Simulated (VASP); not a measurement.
# H2CClF: C into a neighbouring C vacancy

How hard is this move in H2CClF: C into a neighbouring C vacancy? Both ends are relaxed first, then a band of images between them. The start is a cell from a database of measured crystal structures.

Program: VASP 6.6.1. Level of theory: PBE; plane waves and PAW (Cl, F, C, H). Results are calculated unless marked as measured.

This is a report of a sequence of runs, with most program output left out.

### Step 1. The host crystal

It takes space group P2_1 (No. 4, monoclinic). Conventional cell: a = 5.021 Å, b = 4.148 Å, c = 6.768 Å, α = 90.00°, β = 108.21°, γ = 90.00°. Cl has 1 C at 1.79 Å nearest. Nearest to F lie 1 C at 1.37 Å. Nearest to C lie 2 H at 1.08 to 1.10 Å and 1 F at 1.37 Å and 1 Cl at 1.79 Å. Nearest to H lie 1 C at 1.08 Å. Nearest to H lie 1 C at 1.10 Å. Farther neighbours and most contacts between anions are not listed.

Coordinates:

```xyz
10
Lattice="5.0206 0.0000 0.0000 0.0000 4.1477 0.0000 -2.1143 0.0000 6.4288" Properties=species:S:1:pos:R:3 pbc="T T T"
Cl    2.8273    2.0992    4.0752
Cl    0.0789    0.0253    2.3536
F     1.6165    1.8976    6.3388
F     1.2898    3.9714    0.0900
C     1.5512    2.6537    5.1971
C     1.3551    0.5798    1.2318
H     0.5948    2.5135    4.7252
H     2.3115    0.4397    1.7036
H     1.7574    3.6960    5.4645
H     1.1489    1.6222    0.9643
```

### Step 2. Relax the host

The later steps need the crystal at this functional's own lattice; a raised cutoff keeps the stress reliable while the cell changes.

Input file INCAR:

```
SYSTEM = H2CClF
PREC = Normal
ENCUT = 520
EDIFF = 1E-05
NELM = 120
ISMEAR = 0
SIGMA = 0.1
LREAL = Auto
ALGO = Fast
GGA = PE
NBANDS = 30
LORBIT = 11
LWAVE = .FALSE.
LCHARG = .FALSE.
KPAR = 3
LASPH = .TRUE.
IBRION = 2
NSW = 40
ISIF = 3
EDIFFG = -0.03
POTIM = 0.4
```

Input file POSCAR:

```
H2CClF
1.0
    5.0206000000      0.0000000000      0.0000000000
    0.0000000000      4.1477000000      0.0000000000
   -2.1143188253      0.0000000000      6.4288463713
Cl F C H
2 2 2 4
Direct
    0.8301000000      0.5061000000      0.6339000000
    0.1699000000      0.0061000000      0.3661000000
    0.7372000000      0.4575000000      0.9860000000
    0.2628000000      0.9575000000      0.0140000000
    0.6494000000      0.6398000000      0.8084000000
    0.3506000000      0.1398000000      0.1916000000
    0.4280000000      0.6060000000      0.7350000000
    0.5720000000      0.1060000000      0.2650000000
    0.7080000000      0.8911000000      0.8500000000
    0.2920000000      0.3911000000      0.1500000000
```

Input file KPOINTS:

```
Automatic mesh
0
Gamma
3 4 3
0 0 0
```

Potentials, in the order of the species: Cl, F, C and H (PBE family, release 64).

Started as:

```console
> mpirun -np 3 vasp_std
```

It took 6 min on 3 MPI ranks of AMD EPYC 7R43, shared host; peak memory 0.49 GiB.

The steps of the relaxation (22 of 40):

```
step  energy less that of the first step (eV)  largest force (eV/Å)  pressure (GPa)  volume (Å³)
   1                                   0.0000                0.8958            2.19       133.87
   3                                  -0.0359                0.2904            0.77       135.01
   5                                  -0.0411                0.1937            0.39       135.74
   7                                  -0.0598                0.1661            0.49       139.21
   8                                  -0.0558                0.4948            0.60       144.31
  10                                  -0.0674                0.1758            0.46       142.29
  12                                  -0.0691                0.3837            0.34       145.02
  14                                  -0.0752                0.1647            0.26       145.03
  16                                  -0.0836                0.1033           -0.15       149.72
  18                                  -0.0856                0.0908            0.04       150.77
  20                                  -0.0867                0.0657            0.12       150.97
  21                                  -0.0868                0.0773            0.13       151.04
  23                                  -0.0873                0.0435           -0.02       151.34
  25                                  -0.0875                0.0398           -0.07       151.42
  27                                  -0.0879                0.0432           -0.01       151.39
  29                                  -0.0880                0.0614           -0.01       151.38
  31                                  -0.0884                0.0529            0.00       151.34
  33                                  -0.0885                0.0648           -0.03       151.32
  34                                  -0.0888                0.0525           -0.02       151.28
  36                                  -0.0895                0.1789           -0.04       151.03
  38                                  -0.0897                0.1203           -0.05       151.06
  40                                  -0.0905                0.0649           -0.03       150.81
```

```
     cell as run  before   after   change
           a (Å)   5.021   5.152   +2.6 %
           b (Å)   4.148   4.344   +4.7 %
           c (Å)   6.768   7.047   +4.1 %
           β (°)  108.21  107.03   -1.1 %
volume (Å³/atom)   13.39   15.08  +12.7 %
```

The atoms that moved most (Å, as changes of fractional coordinates times the final cell):

```
atom      dx      dy      dz  length
  F4  -0.003   0.001   0.076   0.076
  F3   0.003   0.001  -0.076   0.076
  H9   0.043  -0.055  -0.027   0.074
 H10  -0.043  -0.055   0.027   0.074
  H8  -0.048   0.017   0.002   0.051
  H7   0.048   0.017  -0.002   0.051
  C5   0.037   0.002  -0.025   0.044
  C6  -0.037   0.002   0.025   0.044
```

Final coordinates:

```cif
data_structure
_symmetry_space_group_name_H-M 'P 1'
_symmetry_Int_Tables_number 1
_cell_length_a 5.1521
_cell_length_b 4.3441
_cell_length_c 7.0473
_cell_angle_alpha 90.000
_cell_angle_beta 107.028
_cell_angle_gamma 90.000
_cell_volume 150.81
loop_
_atom_site_label
_atom_site_type_symbol
_atom_site_fract_x
_atom_site_fract_y
_atom_site_fract_z
_atom_site_occupancy
Cl1 Cl 0.82869 0.51419 0.63460 1
Cl2 Cl 0.17131 0.01419 0.36540 1
F3 F 0.73318 0.45775 0.97477 1
F4 F 0.26682 0.95775 0.02523 1
C5 C 0.65497 0.64023 0.80468 1
C6 C 0.34503 0.14023 0.19532 1
H7 H 0.43717 0.60980 0.73466 1
H8 H 0.56283 0.10980 0.26534 1
H9 H 0.71465 0.87853 0.84597 1
H10 H 0.28535 0.37853 0.15402 1
```

The run used up its steps with a largest force of 0.06 eV/Å at its last finished step, so it is continued.

### Step 3. Going on with the relaxation

The relaxation goes on from where it stopped.

Edit INCAR of step 2 so:

```diff
@@ -16,3 +16,3 @@
 LASPH = .TRUE.
-IBRION = 2
+IBRION = 1
 NSW = 40
@@ -20,2 +20,2 @@
 EDIFFG = -0.03
-POTIM = 0.4
+POTIM = 0.3
```

Input file POSCAR:

```
H2CClF
1.0
    5.1519332405      0.0000000000      0.0412134127
    0.0000000000      4.3440803234      0.0000000000
   -2.1175676543      0.0000000000      6.7216346791
Cl F C H
2 2 2 4
Direct
    0.8286900250      0.5141907739      0.6346003333
    0.1713099750      0.0141907739      0.3653996667
    0.7331821868      0.4577463930      0.9747741315
    0.2668178132      0.9577463930      0.0252258685
    0.6549653619      0.6402301334      0.8046813378
    0.3450346381      0.1402301334      0.1953186622
    0.4371741690      0.6098015950      0.7346566924
    0.5628258310      0.1098015950      0.2653433076
    0.7146493718      0.8785311049      0.8459749399
    0.2853506282      0.3785311049      0.1540250601
```

KPOINTS is that of step 2.

Started as:

```console
> mpirun -np 3 vasp_std
```

Elapsed: 45 s, on 3 MPI ranks; peak memory 0.49 GiB.

The gap is read on the k-mesh alone, so it is an upper bound where the band edges lie off the mesh. The run keeps the 2 symmetry operations of its start, so it cannot find a distortion of lower symmetry.

The steps of the relaxation:

```
step  energy less that of the first step (eV)  largest force (eV/Å)  pressure (GPa)  volume (Å³)
   1                                   0.0000                0.0698            0.17       150.81
   2                                  -0.0003                0.0763            0.12       151.02
   3                                  -0.0006                0.0405            0.14       151.10
   4                                  -0.0009                0.0280            0.14       151.35
```

```
     cell as run  before  after  change
           a (Å)   5.152  5.158  +0.1 %
           b (Å)   4.344  4.349  +0.1 %
           c (Å)   7.047  7.057  +0.1 %
volume (Å³/atom)   15.08  15.13  +0.4 %
```

Final coordinates:

```cif
data_structure
_symmetry_space_group_name_H-M 'P 1'
_symmetry_Int_Tables_number 1
_cell_length_a 5.1577
_cell_length_b 4.3492
_cell_length_c 7.0567
_cell_angle_alpha 90.000
_cell_angle_beta 107.035
_cell_angle_gamma 90.000
_cell_volume 151.35
loop_
_atom_site_label
_atom_site_type_symbol
_atom_site_fract_x
_atom_site_fract_y
_atom_site_fract_z
_atom_site_occupancy
Cl1 Cl 0.82864 0.51425 0.63459 1
Cl2 Cl 0.17136 0.01425 0.36541 1
F3 F 0.73302 0.45807 0.97467 1
F4 F 0.26698 0.95807 0.02533 1
C5 C 0.65531 0.64006 0.80460 1
C6 C 0.34469 0.14006 0.19540 1
H7 H 0.43743 0.61019 0.73476 1
H8 H 0.56257 0.11019 0.26524 1
H9 H 0.71459 0.87793 0.84590 1
H10 H 0.28541 0.37793 0.15410 1
```

A gap read on the k-mesh alone can miss the band edges.

Numbers from this step:

```yaml
electronic_cycles: 24
electrons: 40
free_energy_toten: -45.40 eV
fermi_energy: -2.086 eV
labelled_metallic_from_the_levels_on_this_mesh: no
gap_on_the_k_mesh: 6.209 eV
least_direct_gap_on_the_k_mesh: 6.227 eV
```

The run ended after 4 ionic steps, 0.001 eV below its first step, once forces and stress met EDIFFG = -0.03.

### Step 4. Relax the host again, on a new basis

The volume changed by more than 5 %, so the plane waves of the start no longer fit; a second relaxation removes that error.

Edit INCAR of step 3 so:

```diff
@@ -16,6 +16,6 @@
 LASPH = .TRUE.
-IBRION = 1
-NSW = 40
+IBRION = 2
+NSW = 30
 ISIF = 3
 EDIFFG = -0.03
-POTIM = 0.3
+POTIM = 0.4
```

Input file POSCAR:

```
H2CClF
1.0
    5.1574958951      0.0000000000      0.0407436216
    0.0000000000      4.3491736003      0.0000000000
   -2.1205393603      0.0000000000      6.7305838111
Cl F C H
2 2 2 4
Direct
    0.8286418799      0.5142548811      0.6345869088
    0.1713581201      0.0142548811      0.3654130912
    0.7330189081      0.4580736181      0.9746654013
    0.2669810919      0.9580736181      0.0253345987
    0.6553050975      0.6400550705      0.8046049096
    0.3446949025      0.1400550705      0.1953950904
    0.4374302465      0.6101881011      0.7347569041
    0.5625697535      0.1101881011      0.2652430959
    0.7145944553      0.8779283294      0.8459027604
    0.2854055447      0.3779283294      0.1540972396
```

KPOINTS is that of step 3.

Started as:

```console
> mpirun -np 3 vasp_std
```

Run time: 23 s. Hardware: 3 MPI ranks; peak memory 0.48 GiB.

Little changed from the start: no atom moved by 0.005 Å and no cell edge by 0.1 %.

This step gave:

```
electronic cycles : 13
Fermi energy      : -2.076 eV
```

The start already met the threshold, so nothing moved.

### Step 5. Relax the start

This step: PBE, spin-polarised, with small moments to start from; plane waves and PAW (Cl, F, C, H) (VASP 6.6.1).

System of this step: H8C3Cl4F4. The cell holds 19 atoms: 4 Cl, 4 F, 3 C and 8 H. Its edges and angles: a = 6.747 Å, b = 6.747 Å, c = 7.057 Å, α = 77.1°, β = 102.9°, γ = 99.7°. It derives from H2CClF. Nearest the centre at fractional (0.445, 0.945, 1.000): F5 at 1.29 Å, H18 at 1.77 Å, H12 at 2.04 Å, C10 at 2.10 Å, H14 at 2.18 Å, F8 at 2.25 Å, H16 at 2.76 Å, F7 at 2.78 Å. The cell carries charge −1.

A path needs two true minima; the start is relaxed with symmetry off.

This cell carries charge -1, set by NELECT and balanced by a uniform background.

Input file INCAR:

```
SYSTEM = H8C3Cl4F4
PREC = Normal
ENCUT = 400
EDIFF = 1E-05
NELM = 120
ISMEAR = 0
SIGMA = 0.05
LREAL = Auto
ALGO = Fast
GGA = PE
NELECT = 77
NBANDS = 69
ISPIN = 2
MAGMOM = 0 0 0 0 0.6 0 0 0 0 0 0 0.6 0 0 0 0 0 0.6 0
LORBIT = 11
LWAVE = .FALSE.
LCHARG = .FALSE.
NCORE = 3
LASPH = .TRUE.
IBRION = 2
NSW = 60
ISIF = 2
EDIFFG = -0.05
POTIM = 0.4
MAXMIX = 40
ISYM = 0
```

Input file POSCAR:

```
H8C3Cl4F4
1.0
    5.1574958951      4.3491736003      0.0407436216
   -5.1574958951      4.3491736003     -0.0407436216
   -2.1205393603      0.0000000000      6.7305838111
Cl F C H
4 4 3 8
Direct
    0.6742072708      0.8438258828      0.6355582759
    0.1712816059      0.3471366218      0.6359405375
    0.0933262871      0.9236009090      0.3665063057
    0.5937738825      0.4206117004      0.3670267336
    0.5934535169      0.8638709476      0.9732535806
    0.0966176191      0.3616386641      0.9737844979
    0.6104286595      0.3464622409      0.0253770426
    0.1155831920      0.8484412753      0.0283251169
    0.1379865096      0.4933817923      0.8041503473
    0.2421820774      0.8988554464      0.1960491476
    0.7436841696      0.3912571903      0.1942262270
    0.5296511234      0.0835108898      0.7366744779
    0.0191276763      0.5834816279      0.7352653280
    0.3333514055      0.7711926254      0.2632153686
    0.8340074493      0.2718361408      0.2649534977
    0.7962193755      0.0818726000      0.8443998088
    0.2996543290      0.5823720983      0.8468398940
    0.3314611090      0.0498317781      0.1526300647
    0.8314602258      0.5415394092      0.1567872552
```

Input file KPOINTS:

```
Automatic mesh
0
Gamma
2 2 2
0 0 0
```

Started as:

```console
> mpirun -np 3 vasp_std
```

It took 32 min on 3 MPI ranks; peak memory 0.46 GiB.

The steps of the relaxation (22 of 60):

```
step  energy less that of the first step (eV)  largest force (eV/Å)
   1                                   0.0000                3.6980
   4                                  -1.1302                2.9350
   7                                  -2.5725                4.4617
   9                                  -2.8629                2.9167
  12                                  -3.2213                0.8046
  15                                  -3.3586                0.5436
  18                                  -3.4271                0.7097
  21                                  -3.5486                1.1679
  23                                  -3.6992                1.2178
  26                                  -3.9571                1.3531
  29                                  -4.1826                1.2572
  32                                  -4.2979                0.6697
  35                                  -4.4156                0.4542
  38                                  -4.4483                0.3592
  40                                  -4.4620                0.2938
  43                                  -4.4728                0.1346
  46                                  -4.4773                0.2107
  49                                  -4.4792                0.0846
  52                                  -4.4822                0.1691
  54                                  -4.4825                0.2687
  57                                  -4.4860                0.2107
  60                                  -4.4938                0.2769
```

The atoms that moved most (Å):

```
atom      dx      dy      dz  length
 H12   0.795  -0.093   1.002   1.282
 H16  -0.044  -0.641  -0.639   0.906
 Cl1   0.173   0.297  -0.398   0.526
  F5  -0.308  -0.086   0.212   0.384
 H14  -0.017   0.169   0.078   0.187
 H17  -0.128   0.088  -0.061   0.167
  F6  -0.067   0.146   0.011   0.161
  F7  -0.118   0.052  -0.073   0.148
```

The relaxed structure:

```cif
data_structure
_symmetry_space_group_name_H-M 'P 1'
_symmetry_Int_Tables_number 1
_cell_length_a 6.7466
_cell_length_b 6.7466
_cell_length_c 7.0567
_cell_angle_alpha 77.058
_cell_angle_beta 102.942
_cell_angle_gamma 99.722
_cell_volume 302.70
loop_
_atom_site_label
_atom_site_type_symbol
_atom_site_fract_x
_atom_site_fract_y
_atom_site_fract_z
_atom_site_occupancy
Cl1 Cl 0.71289 0.87339 0.57631 1
Cl2 Cl 0.17785 0.35754 0.63594 1
Cl3 Cl 0.09067 0.92186 0.36359 1
Cl4 Cl 0.58328 0.42011 0.36272 1
F5 F 0.56020 0.87733 0.00508 1
F6 F 0.10729 0.38453 0.97556 1
F7 F 0.60274 0.36606 0.01474 1
F8 F 0.11946 0.82784 0.03721 1
C9 C 0.15025 0.51204 0.80101 1
C10 C 0.24705 0.90022 0.19818 1
C11 C 0.73094 0.40162 0.19128 1
H12 H 0.62634 0.96547 0.88421 1
H13 H 0.02137 0.59908 0.73230 1
H14 H 0.35352 0.78987 0.27481 1
H15 H 0.81774 0.26972 0.25548 1
H16 H 0.69877 0.03187 0.74976 1
H17 H 0.29554 0.60670 0.83802 1
H18 H 0.32417 0.05190 0.14555 1
H19 H 0.82737 0.54758 0.15923 1
```

The run used up its steps with a largest force of 0.28 eV/Å at its last finished step, so it is continued.

### Step 6. Going on with the relaxation

This cell carries charge -1, set by NELECT and balanced by a uniform background.

Edit INCAR of step 5 so:

```diff
@@ -23,3 +23,3 @@
 EDIFFG = -0.05
-POTIM = 0.4
+POTIM = 0.25
 MAXMIX = 40
```

Input file POSCAR:

```
H8C3Cl4F4
1.0
    5.1574958951      4.3491736003      0.0407436216
   -5.1574958951      4.3491736003     -0.0407436216
   -2.1205393603      0.0000000000      6.7305838111
Cl F C H
4 4 3 8
Direct
    0.7128923525      0.8733894866      0.5763079900
    0.1778492599      0.3575431430      0.6359355249
    0.0906735764      0.9218551719      0.3635878896
    0.5832799562      0.4201059230      0.3627171085
    0.5602010047      0.8773290657      0.0050767412
    0.1072914554      0.3845323184      0.9755558786
    0.6027404448      0.3660647663      0.0147358609
    0.1194630051      0.8278414136      0.0372103726
    0.1502532301      0.5120429332      0.8010117834
    0.2470506128      0.9002150536      0.1981806853
    0.7309425992      0.4016193408      0.1912830044
    0.6263398243      0.9654696919      0.8842141287
    0.0213724726      0.5990765370      0.7322971007
    0.3535196280      0.7898688454      0.2748112713
    0.8177413653      0.2697228502      0.2554774381
    0.6987694301      0.0318707305      0.7497622338
    0.2955375152      0.6066979647      0.8380154706
    0.3241653901      0.0518977713      0.1455496702
    0.8273743615      0.5475768332      0.1592333545
```

KPOINTS is that of step 5.

Started as:

```console
> mpirun -np 3 vasp_std
```

Wall time 22 min (3 MPI ranks); peak memory 0.48 GiB.

Relaxation path (22 of 60):

```
step  energy less that of the first step (eV)  largest force (eV/Å)
   1                                   0.0000                0.2767
   4                                  -0.0055                0.0908
   7                                  -0.0071                0.1075
   9                                  -0.0081                0.0986
  12                                  -0.0100                0.0993
  15                                  -0.0116                0.0968
  18                                  -0.0155                0.1993
  21                                  -0.0206                0.1303
  23                                  -0.0246                0.1379
  26                                  -0.0295                0.1307
  29                                  -0.0324                0.2246
  32                                  -0.0368                0.0750
  35                                  -0.0384                0.0914
  38                                  -0.0396                0.0772
  40                                  -0.0403                0.0700
  43                                  -0.0409                0.0628
  46                                  -0.0419                0.0687
  49                                  -0.0438                0.0661
  52                                  -0.0438                0.0785
  54                                  -0.0448                0.1142
  57                                  -0.0465                0.1054
  60                                  -0.0474                0.0696
```

The atoms that moved most (Å):

```
atom      dx      dy      dz  length
  F5   0.254  -0.112   0.173   0.327
 H12   0.185  -0.143   0.151   0.278
 H14  -0.064   0.262   0.033   0.272
 H16   0.097  -0.203   0.063   0.234
 Cl4   0.017  -0.201  -0.032   0.205
 H18  -0.084   0.040  -0.149   0.176
 H19  -0.120  -0.072   0.036   0.145
 Cl3  -0.045   0.132  -0.039   0.145
```

The relaxed structure:

```
Cl F C H
1.0
     5.15750    4.34917    0.04074
    -5.15750    4.34917   -0.04074
    -2.12054    0.00000    6.73058
Cl F C H
4 4 3 8
Direct
  0.72157 0.86621 0.57416
  0.17038 0.37509 0.62610
  0.10031 0.94254 0.35790
  0.56085 0.39626 0.35792
  0.57714 0.83463 0.03038
  0.10078 0.39608 0.96736
  0.60088 0.36170 0.00958
  0.13394 0.81592 0.04895
  0.14877 0.52641 0.79534
  0.25661 0.91645 0.19541
  0.72078 0.39761 0.19002
  0.63243 0.92659 0.90636
  0.02230 0.61841 0.72772
  0.37851 0.82518 0.27974
  0.81383 0.27162 0.25240
  0.68666 0.99726 0.75896
  0.29710 0.61787 0.83439
  0.31607 0.06910 0.12353
  0.80855 0.54980 0.16474
```

The run used up its steps with a largest force of 0.07 eV/Å at its last finished step, short of the threshold.

(Part 1 of 2 ends here.)

[Lines on the potential files, build, host, timing and source positions are cut from VASP's logs without a mark.]

[Logs are printed without paths, hosts, clocks, repeated set-up lines and the standing remarks that a program may print on its own settings, such as how far it seeks lower states.]

[Hosts, paths, dates, database ids (printed as entryN), source tags and the programs' standing remarks are cut or masked in the printed files.]

[Runs that stopped without an error message from VASP are left out.]
